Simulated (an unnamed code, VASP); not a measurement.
## Two plane-wave programs on Si

The input INCAR:

```
  ALGO = Normal
  EDIFF = 1E-6
  ENCUT = 500
  GGA = PS
  GGA_COMPAT = False
  ISIF = 2
  ISMEAR = -1
  LASPH = True
  LCHARG = False
  LREAL = False
  LWAVE = False
  NBANDS = 8
  NELM = 120
  PREC = Accurate
  SIGMA = 0.15
```

File KPOINTS:

```
k-points
0
Gamma
  15 15 14
```

The input POSCAR:

```
Si
1.0
    2.5492654644      0.0000000000      0.0000000000
   -1.2746327322      2.2077284561      0.0000000000
    0.0000000000      0.0000000000      2.3939085663
Si
1
Direct
    0.0000000000      0.0000000000      0.0000000000
```

Input for the unnamed code:

```yaml
crystal:
  lattice:
    - [2.549265464433827, 0.0, 0.0]
    - [-1.2746327322169135, 2.207728456105402, 0.0]
    - [0.0, 0.0, 2.3939085663242863]
  atoms:
    - { symbol: Si, position: [0.0, 0.0, 0.0] }
basis:
  ecutwfc: 500.0
kpoints:
  mp_grid:
    grid: [15, 15, 14]
hamiltonian:
  xc: pbesol
scf:
  occupations:
    method: fermi_dirac
    width: 0.15
output:
  stress: true
```

Alike in both runs: task single point; functional PBEsol; k mesh 15 × 15 × 14; occupations fermi-dirac, width 0.15 eV; no spin polarisation.

|  | VASP | unnamed code |
| --- | --- | --- |
| version | VASP 6.6.1 | unnamed code |
| potentials or method | VASP PAW PBE potentials, release 64 (Si), cutoff 500 eV | plane waves, PAW |
| valence electrons in the cell | 4 | 4 |

|  | VASP | unnamed code | unnamed code less VASP |
| --- | --- | --- | --- |
| pressure (GPa) | 13.3 | 13.1 | -0.21 |
| traceless stress, the component that is largest in VASP (GPa) | -0.95 | -1.01 | -0.066 |

VASP's potentials were made for PBE, not for PBEsol.
